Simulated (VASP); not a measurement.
# SnPt3 (Pm-3m) in VASP: notebook

The runs below take SnPt3 through vibrations by perturbation theory, with PBEsol.

Program: VASP 6.6.1. These are calculated values, not measurements. Logs are shortened: lines on timing, memory, paths and dates and some standing lists are left out, and cuts for length are marked.

## 1. The cell of the first run

Symmetry: Pm-3m, No. 221, cubic system. The conventional cell has a = 3.966 Å, b = 3.966 Å, c = 3.966 Å, α = 90.00°, β = 90.00°, γ = 90.00°. Within 3.7 Å of Sn (site symmetry m-3m) lie 12 Pt at 2.80 Å. Pt (site symmetry 4/mmm) has 4 Sn at 2.80 Å and 8 Pt at 2.80 Å within 3.7 Å.

## 2. Vibrations by perturbation theory, PBEsol (15.59 Å³/atom)

INCAR

```
ALGO = Normal
EDIFF = 1E-8
ENCUT = 520
GGA = PS
IBRION = 8
ISIF = 2
ISMEAR = -1
LASPH = True
LCHARG = False
LREAL = False
LWAVE = False
NELM = 100
NSW = 1
PREC = Accurate
SIGMA = 0.05
```

KPOINTS

```
k-points
0
Gamma
  8 8 8
```

POSCAR

```
SnPt3
1.0
    3.9658490115      0.0000000000      0.0000000000
    0.0000000000      3.9658490115      0.0000000000
    0.0000000000      0.0000000000      3.9658490115
Sn Pt
1 3
Direct
    0.0000000000      0.0000000000      0.0000000000
    0.0000000000      0.5000000000      0.5000000000
    0.5000000000      0.0000000000      0.5000000000
    0.5000000000      0.5000000000      0.0000000000
```

Potentials or basis: VASP PAW PBE potentials, release 64 (Sn_d, Pt).

Started as:

```console
$ cat potpaw_PBE.64/Sn_d/POTCAR potpaw_PBE.64/Pt/POTCAR > POTCAR
$ mpirun -np 1 vasp_std > vasp.out
```

OUTCAR:

```text
EDIFF = 1E-8
   ENCUT = 520
   GGA = PS
   IBRION = 8
   ISIF = 2
   ISMEAR = -1
   LASPH = True
   LREAL = False
   NELM = 100
   NSW = 1
   PREC = Accurate

 ion  position               nearest neighbor table
   1  0.000  0.000  0.000-   2 2.80   3 2.80   4 2.80   2 2.80   3 2.80   2 2.80   4 2.80   2 2.80
                             3 2.80   4 2.80   3 2.80   4 2.80
   2  0.000  0.500  0.500-   1 2.80   3 2.80   4 2.80   1 2.80   4 2.80   1 2.80   3 2.80   1 2.80
                             3 2.80   4 2.80   4 2.80   3 2.80
   3  0.500  0.000  0.500-   1 2.80   2 2.80   4 2.80   1 2.80   4 2.80   2 2.80   4 2.80   4 2.80
                             1 2.80   2 2.80   1 2.80   2 2.80
   4  0.500  0.500  0.000-   1 2.80   2 2.80   3 2.80   2 2.80   3 2.80   1 2.80   3 2.80   3 2.80
                             1 2.80   2 2.80   2 2.80   1 2.80

  LATTYP: Found a simple cubic cell.
 ALAT       =     3.9658490115

  Lattice vectors:

 A1 = (   3.9658490115,   0.0000000000,   0.0000000000)
 A2 = (   0.0000000000,   3.9658490115,   0.0000000000)
 A3 = (   0.0000000000,   0.0000000000,   3.9658490115)

Analysis of symmetry for initial positions (statically):
=====================================================================
 Subroutine PRICEL returns:
 Original cell was already a primitive cell.

 Routine SETGRP: Setting up the symmetry group for a
 simple cubic supercell.

 Subroutine GETGRP returns: Found 48 space group operations
 (whereof 48 operations were pure point group operations)
 out of a pool of 48 trial point group operations.

The static configuration has the point symmetry O_h .

Analysis of symmetry for dynamics (positions and initial velocities):
=====================================================================
 Subroutine PRICEL returns:
 Original cell was already a primitive cell.

[... 904 lines left out ...]
------------------------ aborting loop because EDIFF is reached ----------------------------------------

[... ionic steps 5 to 6 ...]

--------------------------------------- Ionic step        7  -------------------------------------------

------------------------ aborting loop because EDIFF is reached ----------------------------------------

--------------------------------------- Ionic step        8  -------------------------------------------

 Free energy of the ion-electron system (eV)
  ---------------------------------------------------
  ---------------------------------------------------
  free energy    TOTEN  =        -0.25851251 eV

  energy without entropy =       -0.25851252

------------------------ aborting loop because EDIFF is reached ----------------------------------------

 INTERNAL STRAIN TENSOR  FOR ION    2  DIRECTION 2   (eV/Angst):
 -----------------------------------------------------------------------------
    -0.01015  0.00000  0.00000
     0.00000  0.02984  0.00000
     0.00000  0.00000 -0.00651

 INTERNAL STRAIN TENSOR FOR ION    4 for displacements in x,y,z  (eV/Angst):
          X           Y           Z          XY          YZ          ZX
  --------------------------------------------------------------------------------
  x     0.00000     0.00000     0.00000     0.00000     0.00000     0.00000
  y     0.00000     0.00000     0.00000     0.00000     0.00000     0.00000
  z     0.00000     0.00000     0.00000     0.00000     0.00000     0.00000

 SECOND DERIVATIVES (NOT SYMMETRIZED)
 ------------------------------------
               1X          1Y          1Z          2X          2Y          2Z          3X          3Y          3Z          4X          4Y          4Z
  1X    -7.358964   -0.000000   -0.000000   -1.941292   -0.000000   -0.000000    4.650128    0.000000   -0.000000    4.650128    0.000000    0.000000
  1Y    -0.000000   -7.358964   -0.000000    0.000000    4.650128   -0.000000   -0.000000   -1.941292    0.000000    0.000000    4.650128   -0.000000
  1Z    -0.000000   -0.000000   -7.358964   -0.000000    0.000000    4.650128   -0.000000   -0.000000    4.650128    0.000000    0.000000   -1.941292
  2X    -1.945667    0.000000    0.000000  -12.209022   -0.000000   -0.000000    7.077345   -0.000000   -0.000000    7.077345    0.000000   -0.000000
  2Y     0.000000    4.642860    0.000000    0.000000   -9.560773    0.000000    0.000000    7.078377    0.000000    0.000000   -2.160463    0.000000
  2Z     0.000000    0.000000    4.642860    0.000000    0.000000   -9.560773    0.000000    0.000000   -2.160463    0.000000    0.000000    7.078377
  3X     4.642860    0.000000    0.000000    7.078377    0.000000    0.000000   -9.560773    0.000000    0.000000   -2.160463    0.000000    0.000000
  3Y     0.000000   -1.945667   -0.000000   -0.000000    7.077345    0.000000   -0.000000  -12.209022   -0.000000    0.000000    7.077345    0.000000
  3Z     0.000000    0.000000    4.642860    0.000000    0.000000   -2.160463    0.000000    0.000000   -9.560773    0.000000    0.000000    7.078377
  4X     4.642860    0.000000    0.000000    7.078377    0.000000    0.000000   -2.160463    0.000000    0.000000   -9.560773    0.000000    0.000000
  4Y     0.000000    4.642860    0.000000    0.000000   -2.160463    0.000000    0.000000    7.078377    0.000000    0.000000   -9.560773    0.000000
  4Z     0.000000    0.000000   -1.945667    0.000000    0.000000    7.077345    0.000000    0.000000    7.077345   -0.000000   -0.000000  -12.209022

 Eigenvectors and eigenvalues of the dynamical matrix
 ----------------------------------------------------

   1 f  =    5.743990 THz    36.090554 2PiTHz  191.598888 cm-1    23.755224 meV
             X         Y         Z           dx          dy          dz
      0.000000  0.000000  0.000000    -0.031483   -0.491289   -0.000000
      0.000000  1.982925  1.982925    -0.035772    0.470600    0.000000
      1.982925  0.000000  1.982925     0.030157   -0.558227    0.000000
      1.982925  1.982925  0.000000     0.030157    0.470600   -0.000000
[... 71 lines left out ...]
  12 f/i=    0.002278 THz     0.014314 2PiTHz    0.075989 cm-1     0.009421 meV
             X         Y         Z           dx          dy          dz
      0.000000  0.000000  0.000000    -0.409606   -0.002673    0.020203
      0.000000  1.982925  1.982925    -0.526084   -0.003432    0.025936
      1.982925  0.000000  1.982925    -0.525828   -0.003434    0.025936
      1.982925  1.982925  0.000000    -0.525828   -0.003432    0.025948

--------------------------------------------------------------------------------------------------------

 ELASTIC MODULI CONTR FROM IONIC RELAXATION (kBar)
 Direction    XX          YY          ZZ          XY          YZ          ZX
 --------------------------------------------------------------------------------
 XX           0.0000      0.0000      0.0000      0.0000      0.0000      0.0000
 YY           0.0000      0.0000      0.0000      0.0000      0.0000      0.0000
 ZZ           0.0000      0.0000      0.0000      0.0000      0.0000      0.0000
 XY           0.0000      0.0000      0.0000      0.0000      0.0000      0.0000
 YZ           0.0000      0.0000      0.0000      0.0000      0.0000      0.0000
 ZX           0.0000      0.0000      0.0000      0.0000      0.0000      0.0000
 --------------------------------------------------------------------------------
```

Run time: 19 min. Hardware: 1 thread of Oxide Virtual Turin-like, shared host; peak memory 0.54 GiB.

What came out:

* Highest phonon frequency at Γ: 192 cm⁻¹

Phonon frequencies in cm⁻¹ (negative: imaginary):
```csv
q point,frequencies
"(0.000, 0.000, 0.000)",0 0 0 102 102 102 116 116 116 192 192 192
```

Caveat: the cell stands under pressure or tension, which shifts response properties; the PAW data sets were made with another functional, which shifts forces and pressure a little; spin-orbit coupling is left out, which moves the levels of the heavy elements.

## 3. Vibrations by perturbation theory, PBEsol

This run uses another cell than the first one, of 16.08 Å³/atom.

INCAR

```
SYSTEM = SnPt3
  PREC = Accurate
  ENCUT = 520
  EDIFF = 1E-8
  ISMEAR = -1
  SIGMA = 0.05
  LREAL = .False.
  LASPH = .True.
  NELM = 80
  ALGO = Normal
  ISIF = 2
  LWAVE = .False.
  LCHARG = .False.
  GGA = PS
  NBANDS = 30
  IBRION = 8
  NSW = 1
```

KPOINTS

```
Automatic mesh
0
Gamma
  8 8 8
  0 0 0
```

POSCAR

```
SnPt3
1.0
    4.0063196538      0.0000000000      0.0000000000
    0.0000000000      4.0063196538      0.0000000000
    0.0000000000      0.0000000000      4.0063196538
Sn Pt
1 3
Direct
    0.0000000000      0.0000000000      0.0000000000
    0.0000000000      0.5000000000      0.5000000000
    0.5000000000      0.0000000000      0.5000000000
    0.5000000000      0.5000000000      0.0000000000
```

Potentials or basis: VASP PAW PBE potentials, release 64 (Sn_d, Pt).

Started as:

```console
$ cat potpaw_PBE.64/Sn_d/POTCAR potpaw_PBE.64/Pt/POTCAR > POTCAR
$ mpirun -np 1 vasp_std > vasp.out
```

OUTCAR:

```text
SYSTEM = SnPt3
   PREC = Accurate
   ENCUT = 520
   EDIFF = 1E-8
   ISMEAR = -1
   LREAL = .False.
   LASPH = .True.
   NELM = 80
   ISIF = 2
   GGA = PS
   IBRION = 8
   NSW = 1

 ion  position               nearest neighbor table
   1  0.000  0.000  0.000-   2 2.83   3 2.83   4 2.83   2 2.83   3 2.83   2 2.83   4 2.83   2 2.83
                             3 2.83   4 2.83   3 2.83   4 2.83
   2  0.000  0.500  0.500-   1 2.83   3 2.83   4 2.83   1 2.83   4 2.83   1 2.83   3 2.83   1 2.83
                             3 2.83   4 2.83   4 2.83   3 2.83
   3  0.500  0.000  0.500-   1 2.83   2 2.83   4 2.83   1 2.83   4 2.83   2 2.83   4 2.83   4 2.83
                             1 2.83   2 2.83   1 2.83   2 2.83
[... 1078 lines left out ...]

 Eigenvectors and eigenvalues of the dynamical matrix
 ----------------------------------------------------

   1 f  =    5.286158 THz    33.213913 2PiTHz  176.327264 cm-1    21.861785 meV
             X         Y         Z           dx          dy          dz
      0.000000  0.000000  0.000000     0.476721    0.078920    0.000000
      0.000000  2.003160  2.003160     0.559463   -0.077034    0.000000
      2.003160  0.000000  2.003160    -0.465330    0.092618    0.000000
      2.003160  2.003160  0.000000    -0.465330   -0.077034   -0.000000
[... 71 lines left out ...]
  12 f/i=    0.005795 THz     0.036412 2PiTHz    0.193306 cm-1     0.023967 meV
             X         Y         Z           dx          dy          dz
      0.000000  0.000000  0.000000     0.031921    0.087182    0.398464
      0.000000  2.003160  2.003160     0.041141    0.112206    0.512832
      2.003160  0.000000  2.003160     0.041083    0.112364    0.512832
      2.003160  2.003160  0.000000     0.041083    0.112206    0.513556

--------------------------------------------------------------------------------------------------------

 ELASTIC MODULI CONTR FROM IONIC RELAXATION (kBar)
 Direction    XX          YY          ZZ          XY          YZ          ZX
 --------------------------------------------------------------------------------
 XX           0.0000      0.0000      0.0000      0.0000      0.0000      0.0000
 YY           0.0000      0.0000      0.0000      0.0000      0.0000      0.0000
 ZZ           0.0000      0.0000      0.0000      0.0000      0.0000      0.0000
 XY           0.0000      0.0000      0.0000      0.0000      0.0000      0.0000
 YZ           0.0000      0.0000      0.0000      0.0000      0.0000      0.0000
 ZX           0.0000      0.0000      0.0000      0.0000      0.0000      0.0000
 --------------------------------------------------------------------------------
```

OSZICAR:

```text
N       E                     dE             d eps       ncg     rms          rms(c)
DAV:   1     0.407447174803E+03    0.40745E+03   -0.20896E+04  2208   0.195E+03
[... 62 lines left out ...]
RMM:   9    -0.258773983271E+00    0.54903E-05   -0.93077E-08 15199   0.477E-04    0.137E-04
RMM:  10    -0.258772976616E+00    0.10067E-05   -0.23025E-07 16247   0.161E-04    0.525E-05
RMM:  11    -0.258772554130E+00    0.42249E-06   -0.16668E-08 16061   0.531E-05    0.205E-05
RMM:  12    -0.258772415195E+00    0.13894E-06   -0.11462E-08 15786   0.260E-05    0.299E-06
RMM:  13    -0.258772402906E+00    0.12289E-07    0.45447E-09 16102   0.128E-05    0.225E-06
RMM:  14    -0.258772418887E+00   -0.15981E-07   -0.51214E-10 14313   0.109E-05    0.420E-07
RMM:  15    -0.258772415442E+00    0.34454E-08    0.88110E-10  8884   0.956E-06    0.181E-07
 Linear response finished
```

It took 28 min on 1 thread of Oxide Virtual Turin-like, shared host; peak memory 0.53 GiB.

What came out:

* Highest phonon frequency at Γ: 176 cm⁻¹

Phonon frequencies in cm⁻¹ (negative: imaginary):
| q point | frequencies |
| --- | --- |
| (0.000, 0.000, 0.000) | 0 0 0 92 92 92 105 105 105 176 176 176 |

Caveat: the PAW data sets were made with another functional, which shifts forces and pressure a little; spin-orbit coupling is left out, which moves the levels of the heavy elements.
